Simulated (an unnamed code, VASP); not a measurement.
## AlCo in two plane-wave programs

Wanted: the spread between two codes on one cell, functional and k mesh. The cell is taken from a series of runs on this material, whose earlier steps may have relaxed, scaled, displaced or heated it; both programs get it as it stands.

Program: the unnamed code. Level of theory: plane waves, with VASP 6.6.1 beside it; LDA. Results are calculated unless marked as measured.

## (1) Set-up

It takes space group P4/mmm (No. 123, tetragonal). The conventional cell has a = 2.821 Å, b = 2.821 Å, c = 2.771 Å, α = 90.00°, β = 90.00°, γ = 90.00°. Al has 8 Co at 2.43 Å nearest. Nearest to Co lie 8 Al at 2.43 Å. Farther neighbours are not listed.

## (2) VASP: zone-centre phonons, LDA

Second derivatives magnify differences that forces hide, and they need a tight electronic threshold.

Lines of VASP's logs that name or quote its potential files are left out.

INCAR reads:

```
SYSTEM = AlCo
PREC = Accurate
ENCUT = 600
EDIFF = 1E-08
NELM = 120
ISMEAR = 1
SIGMA = 0.2
LREAL = .FALSE.
ALGO = Normal
GGA = CA
NBANDS = 12
LASPH = .TRUE.
LORBIT = 11
LWAVE = .FALSE.
LCHARG = .FALSE.
ISIF = 2
IBRION = 8
GGA_COMPAT = .FALSE.
KPAR = 2
```

POSCAR reads:

```
AlCo
1.0
    2.8212675355      0.0000000000      0.0000000000
    0.0000000000      2.8212675355      0.0000000000
    0.0000000000      0.0000000000      2.7711642106
Al Co
1 1
Direct
    0.0000000000      0.0000000000      0.0000000000
    0.5000000000      0.5000000000      0.5000000000
```

KPOINTS reads:

```
Automatic mesh
0
Gamma
16 16 16
0 0 0
```

PAW data sets: Al and Co (LDA family, release 64).

Run with:

```
$ mpirun -np 2 vasp_std
```

Numbers of over 12 decimals in the logs are rounded to 6 here.

The log of the run:

```text
[banner, memory and clock lines left out]
running    2 mpi-ranks, on    1 nodes
 distrk:  each k-point on    1 cores,    2 groups
 distr:  one band on    1 cores,    1 groups

 POSCAR found type information on POSCAR AlCo
 POSCAR found :  2 types and       2 ions
 LDA part: xc-table for (Slater(with rela. corr.)+CA(PZ))
 , standard interpolation
 POSCAR, INCAR and KPOINTS ok, starting setup
 FFT: planning ... GRIDC
 FFT: planning ... GRID_SOFT
 FFT: planning ... GRID
 WAVECAR not read
 entering main loop
       N       E                     dE             d eps       ncg     rms          rms(c)
DAV:   1     0.397045861610E+02    0.39705E+02   -0.59052E+03  9820   0.120E+03
DAV:   2    -0.135599686940E+02   -0.53265E+02   -0.48868E+02  9932   0.195E+02
DAV:   3    -0.153354979792E+02   -0.17755E+01   -0.17574E+01 11768   0.420E+01
DAV:   4    -0.153619252978E+02   -0.26427E-01   -0.26418E-01 10852   0.454E+00
DAV:   5    -0.153627079776E+02   -0.78268E-03   -0.78266E-03 11904   0.872E-01    0.127E+01
DAV:   6    -0.176928920947E+02   -0.23302E+01   -0.56639E+01 10884   0.105E+02    0.166E+01
DAV:   7    -0.137593534180E+02    0.39335E+01   -0.26737E+01 10916   0.676E+01    0.198E+00
DAV:   8    -0.137188590896E+02    0.40494E-01   -0.19024E-01 10600   0.356E+00    0.113E+00
DAV:   9    -0.137046606817E+02    0.14198E-01   -0.19938E-02 13268   0.179E+00    0.302E-01
DAV:  10    -0.137041359114E+02    0.52477E-03   -0.42044E-04 11092   0.168E-01    0.136E-01
DAV:  11    -0.137041212997E+02    0.14612E-04   -0.13729E-05 12312   0.316E-02    0.865E-03
DAV:  12    -0.137041201660E+02    0.11337E-05   -0.11000E-06 12048   0.831E-03    0.625E-03
DAV:  13    -0.137041201180E+02    0.48057E-07   -0.14026E-07 11220   0.297E-03    0.144E-03
DAV:  14    -0.137041201163E+02    0.16842E-08   -0.62443E-09  6664   0.107E-03
   1 F= -.13704120E+02 E0= -.13704421E+02  d E =0.901233E-03
 Linear response reoptimize wavefunctions to high precision
DAV:   1    -0.137041201162E+02    0.12290E-09   -0.11056E-09  7664   0.281E-04
DAV:   2    -0.137041201162E+02   -0.87539E-11   -0.11848E-10  5516   0.130E-04
 Linear response DOF=           4
 Linear response progress:
  Degree of freedom:   1/  4
       N       E                     dE             d eps       ncg     rms          rms(c)
RMM:   1    -0.615905883155E-02   -0.61591E-02    0.17960E-03 38587   0.657E-01
RMM:   2    -0.582933487702E-02    0.32972E-03   -0.41925E-05 25498   0.237E-01    0.629E-02
RMM:   3    -0.580702944675E-02    0.22305E-04   -0.13163E-04 28264   0.899E-02    0.304E-02
RMM:   4    -0.587907487540E-02   -0.72045E-04   -0.49231E-05 28230   0.523E-02    0.598E-03
RMM:   5    -0.588397266361E-02   -0.48978E-05   -0.35878E-06 29064   0.131E-02    0.224E-03
RMM:   6    -0.588464777736E-02   -0.67511E-06   -0.18323E-07 26803   0.423E-03    0.130E-03
RMM:   7    -0.588473593554E-02   -0.88158E-07   -0.32374E-08 26116   0.241E-03    0.566E-04
RMM:   8    -0.588482295474E-02   -0.87019E-07   -0.94177E-09 31076   0.694E-04    0.287E-04
RMM:   9    -0.588497906046E-02   -0.15611E-06   -0.99764E-10 31734   0.189E-04    0.124E-05
RMM:  10    -0.588496098883E-02    0.18072E-07   -0.38910E-11 31171   0.473E-05    0.201E-05
RMM:  11    -0.588496602982E-02   -0.50410E-08   -0.48514E-11 31096   0.176E-05    0.305E-06
 first order change of Fermi-energy   0.77990E-04
 force on displaced ion       1 direction 1 :  -7.898   0.000   0.000
 Linear response progress:
  Degree of freedom:   2/  4
       N       E                     dE             d eps       ncg     rms          rms(c)
RMM:   1    -0.580161009949E-02   -0.58016E-02    0.70427E-04 21253   0.623E-01
RMM:   2    -0.550792783388E-02    0.29368E-03   -0.69968E-05 14327   0.218E-01    0.593E-02
RMM:   3    -0.549212425087E-02    0.15804E-04   -0.10558E-04 15684   0.812E-02    0.294E-02
RMM:   4    -0.556142932193E-02   -0.69305E-04   -0.44397E-05 15674   0.493E-02    0.567E-03
RMM:   5    -0.556564425081E-02   -0.42149E-05   -0.32714E-06 16108   0.123E-02    0.212E-03
RMM:   6    -0.556652574305E-02   -0.88149E-06   -0.16618E-07 16008   0.293E-03    0.779E-04
RMM:   7    -0.556659409955E-02   -0.68356E-07   -0.46904E-09 14986   0.139E-03    0.544E-04
RMM:   8    -0.556674190743E-02   -0.14781E-06   -0.48960E-10 17362   0.436E-04    0.269E-04
RMM:   9    -0.556688609089E-02   -0.14418E-06   -0.17427E-10 17074   0.131E-04    0.952E-06
RMM:  10    -0.556686813402E-02    0.17957E-07   -0.23799E-10 17285   0.419E-05    0.166E-05
RMM:  11    -0.556687190423E-02   -0.37702E-08   -0.93755E-11 17334   0.149E-05    0.489E-07
 first order change of Fermi-energy   0.97564E-04
 force on displaced ion       1 direction 3 :   0.000   0.000  -7.867
 Linear response progress:
  Degree of freedom:   3/  4
       N       E                     dE             d eps       ncg     rms          rms(c)
RMM:   1    -0.169742805942E+00   -0.16974E+00   -0.10566E-01 26037   0.261E+00
RMM:   2    -0.169410752159E+00    0.33205E-03   -0.28281E-03 26188   0.558E-01    0.163E-01
RMM:   3    -0.169365291963E+00    0.45460E-04   -0.20185E-04 27620   0.116E-01    0.969E-02
RMM:   4    -0.169724629482E+00   -0.35934E-03   -0.18387E-04 29376   0.100E-01    0.716E-03
RMM:   5    -0.169701622325E+00    0.23007E-04   -0.54319E-06 30090   0.231E-02    0.484E-03
RMM:   6    -0.169693903169E+00    0.77192E-05   -0.41640E-07 26993   0.767E-03    0.357E-03
RMM:   7    -0.169673452023E+00    0.20451E-04   -0.93719E-08 27130   0.387E-03    0.290E-04
RMM:   8    -0.169670977784E+00    0.24742E-05   -0.17038E-08 31736   0.103E-03    0.974E-05
RMM:   9    -0.169670557180E+00    0.42060E-06   -0.24139E-09 31146   0.301E-04    0.282E-05
RMM:  10    -0.169670569597E+00   -0.12417E-07   -0.84850E-10 32739   0.951E-05    0.139E-05
RMM:  11    -0.169670586482E+00   -0.16885E-07   -0.82696E-10 30738   0.409E-05    0.188E-06
RMM:  12    -0.169670569181E+00    0.17301E-07   -0.80424E-10 32780   0.267E-05    0.796E-07
RMM:  13    -0.169670568645E+00    0.53625E-09   -0.77482E-10 28726   0.231E-05    0.212E-07
 first order change of Fermi-energy   0.13276E-02
 force on displaced ion       2 direction 1 :  -7.894   0.000   0.000
 Linear response progress:
  Degree of freedom:   4/  4
       N       E                     dE             d eps       ncg     rms          rms(c)
RMM:   1    -0.169052198370E+00   -0.16905E+00   -0.10434E-01 14501   0.262E+00
RMM:   2    -0.168905743665E+00    0.14645E-03   -0.28499E-03 14548   0.553E-01    0.164E-01
RMM:   3    -0.168825099873E+00    0.80644E-04   -0.19510E-04 15306   0.116E-01    0.980E-02
RMM:   4    -0.169159263512E+00   -0.33416E-03   -0.20705E-04 16268   0.107E-01    0.740E-03
RMM:   5    -0.169137401198E+00    0.21862E-04   -0.59024E-06 16531   0.257E-02    0.617E-03
RMM:   6    -0.169128148218E+00    0.92530E-05   -0.53903E-07 14626   0.894E-03    0.404E-03
RMM:   7    -0.169100489148E+00    0.27659E-04   -0.10495E-07 15796   0.358E-03    0.148E-04
RMM:   8    -0.169099430581E+00    0.10586E-05   -0.12587E-08 17487   0.754E-04    0.986E-05
RMM:   9    -0.169100052962E+00   -0.62238E-06   -0.95130E-09 17439   0.269E-04    0.304E-05
RMM:  10    -0.169099879168E+00    0.17379E-06   -0.33854E-09 17682   0.102E-04    0.955E-06
RMM:  11    -0.169099851150E+00    0.28019E-07   -0.20947E-09 17958   0.499E-05    0.347E-06
RMM:  12    -0.169099837620E+00    0.13530E-07   -0.17885E-09 17847   0.326E-05    0.175E-06
RMM:  13    -0.169099846889E+00   -0.92697E-08   -0.17736E-09 16707   0.287E-05    0.331E-07
 first order change of Fermi-energy   0.25641E-02
 force on displaced ion       2 direction 3 :   0.000   0.000  -7.874
 Linear response finished
```

Parts of OUTCAR (step 2):

```text
ion  position               nearest neighbor table
   1  0.000  0.000  0.000-   2 2.43   2 2.43   2 2.43   2 2.43   2 2.43   2 2.43   2 2.43   2 2.43

  LATTYP: Found a simple tetragonal cell.
 ALAT       =     2.8212675355
 C/A-ratio  =     0.9822408459

 Subroutine GETGRP returns: Found 16 space group operations
 (whereof 16 operations were pure point group operations)

The static configuration has the point symmetry D_4h.

 Found    405 irreducible k-points:

   k-points           NKPTS =    405   k-points in BZ     NKDIM =    405   number of bands    NBANDS=     12

   dimension x,y,z NGX =    24 NGY =   24 NGZ =   24
   dimension x,y,z NGXF=    48 NGYF=   48 NGZF=   48

   ENCUT  =  600.0 eV  44.10 Ry    6.64 a.u.   5.63  5.63  5.53*2*pi/ulx,y,z

   NELECT =      12.0000    total number of electrons

 k-points in reciprocal lattice and weights: Automatic mesh
   0.00000000  0.00000000  0.00000000       0.000
   0.06250000  0.00000000  0.00000000       0.001
   0.12500000  0.00000000  0.00000000       0.001
   0.18750000  0.00000000  0.00000000       0.001
   0.25000000  0.00000000  0.00000000       0.001
   0.31250000  0.00000000  0.00000000       0.001
   0.37500000  0.00000000  0.00000000       0.001
   0.43750000  0.00000000  0.00000000       0.001
   0.50000000  0.00000000  0.00000000       0.000
[...]
0.50000000  0.43750000  0.50000000       0.001
   0.50000000  0.50000000  0.50000000       0.000

 average (electrostatic) potential at core
       1 -66.8149       2 -77.1063

  Total       -0.4398374     -0.4398374      0.0423615      0.0000000     -0.0000000      0.0000000
  in kB      -31.9486104    -31.9486104      3.0770284      0.0000000     -0.0000000      0.0000000
  external PRESSURE =     -20.2733975 kB  Pullay stress =       0.0000000 kB

  energy-cutoff  :      600.00
  volume of cell :       22.06
      direct lattice vectors                 reciprocal lattice vectors
     2.821267536  0.000000000  0.000000000     0.354450610  0.000000000  0.000000000
     0.000000000  2.821267536  0.000000000     0.000000000  0.354450610  0.000000000
     0.000000000  0.000000000  2.771164211     0.000000000  0.000000000  0.360859164

 POSITION                                       TOTAL-FORCE (eV/Angst)
 -----------------------------------------------------------------------------------
      0.00000      0.00000      0.00000         0.000000      0.000000      0.000000
      1.41063      1.41063      1.38558         0.000000      0.000000      0.000000
 -----------------------------------------------------------------------------------
    total drift:                                0.000000     -0.000000     -0.000000

 Eigenvectors and eigenvalues of the dynamical matrix
 ----------------------------------------------------

   1 f  =   10.211943 THz    64.163532 2PiTHz  340.633761 cm-1    42.233185 meV
             X         Y         Z           dx          dy          dz
      0.000000  0.000000  0.000000     0.000000    0.828293   -0.000000
      1.410634  1.410634  1.385582     0.000000   -0.560295    0.000000

   2 f  =   10.211943 THz    64.163532 2PiTHz  340.633761 cm-1    42.233185 meV
             X         Y         Z           dx          dy          dz
      0.000000  0.000000  0.000000     0.828293    0.000000    0.000000
      1.410634  1.410634  1.385582    -0.560295    0.000000    0.000000

   3 f  =   10.193633 THz    64.048484 2PiTHz  340.022992 cm-1    42.157459 meV
             X         Y         Z           dx          dy          dz
      0.000000  0.000000  0.000000     0.000000   -0.000000   -0.828110
      1.410634  1.410634  1.385582     0.000000    0.000000    0.560566

   4 f/i=    0.001279 THz     0.008037 2PiTHz    0.042665 cm-1     0.005290 meV
             X         Y         Z           dx          dy          dz
      0.000000  0.000000  0.000000    -0.560295    0.000000    0.000000
      1.410634  1.410634  1.385582    -0.828293    0.000000    0.000000

   5 f/i=    0.001279 THz     0.008037 2PiTHz    0.042665 cm-1     0.005290 meV
             X         Y         Z           dx          dy          dz
      0.000000  0.000000  0.000000     0.000000    0.560295   -0.000000
      1.410634  1.410634  1.385582     0.000000    0.828293    0.000000

   6 f/i=    0.002062 THz     0.012953 2PiTHz    0.068765 cm-1     0.008526 meV
             X         Y         Z           dx          dy          dz
      0.000000  0.000000  0.000000     0.000000   -0.000000   -0.560566
      1.410634  1.410634  1.385582     0.000000    0.000000   -0.828110

 ELASTIC MODULI CONTR FROM IONIC RELAXATION (kBar)
 Direction    XX          YY          ZZ          XY          YZ          ZX
 --------------------------------------------------------------------------------
 XX           0.0000      0.0000      0.0000      0.0000      0.0000      0.0000
 YY           0.0000      0.0000      0.0000      0.0000      0.0000      0.0000
 ZZ           0.0000      0.0000      0.0000      0.0000      0.0000      0.0000
 XY           0.0000      0.0000      0.0000      0.0000      0.0000      0.0000
 YZ           0.0000      0.0000      0.0000      0.0000      0.0000      0.0000
 ZX           0.0000      0.0000      0.0000      0.0000      0.0000      0.0000
 --------------------------------------------------------------------------------
```

This run has no spin polarisation, so a moment on Co, if there is one, isn't seen.

(Continued in part 2 of 2.)

[Lines on the potential files, build, host, timing and source positions are cut from VASP's logs without a mark.]

[Logs are printed without paths, hosts, clocks, repeated set-up lines and the standing remarks that a program may print on its own settings, such as how far it seeks lower states.]

[Hosts, paths, dates, database ids (printed as entryN), source tags and the programs' standing remarks are cut or masked in the printed files.]

[VASP runs that did not converge can be left out without a line of their own.]
